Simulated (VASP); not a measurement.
# BaGaSi: single point with revPBE

Crystal: BaGaSi.

```xyz
3
Lattice="4.2378 0.0000 0.0000 -2.1189 3.6700 0.0000 0.0000 0.0000 5.1821" Properties=species:S:1:pos:R:3 pbc="T T T"
Ba    0.0000    0.0000    0.0000
Ga    0.0000    2.4467    2.5911
Si    2.1189    1.2233    2.5911
```

The cell comes from a database or a generator and needn't be the stable form of this composition.

```
Program                : VASP 6.6.1
Task                   : single point
Functional             : revPBE
Potentials or basis    : VASP PAW PBE potentials, release 64 (Ba_sv, Ga_d, Si)
Cutoff                 : 520 eV
k mesh                 : 3 × 3 × 2
Occupations            : methfessel-paxton, width 0.1 eV
Spin                   : no spin polarisation
Dipole correction      : no
Charge                 : 2
Further INCAR settings : ALGO = Normal; EDIFF = 1e-06; NBANDS = 20; NELECT = 25.0
```

The band gap on the k mesh is none (metal or under the smearing width).

Levels at points of the mesh, in eV from the Fermi level:
```tsv
k point	band 9	band 10	band 11	band 12	band 13	band 14	band 15	band 16
(0.00, 0.00, 0.00)	-10.98	-8.27	0.10	0.60	0.60	1.71	2.27	4.90
(0.00, 0.00, 0.50)	-10.97	-7.46	-1.61	0.85	0.85	1.93	3.54	3.54
```

Run time: 13 s on 1 thread of Intel(R) Xeon(R) Platinum 8375C CPU @ 2.90GHz (Ice Lake) (shared host), peak memory 0.19 GiB.

Caveat: the k mesh is coarse (spacing up to 0.61 Å⁻¹), so the values aren't converged; the cell carries a net charge on a neutralising background, which shifts energy and pressure; the cell is charged against a uniform background, so pressure and absolute levels hang on convention. The run has no spin-orbit coupling, so splittings on Ba are missing.
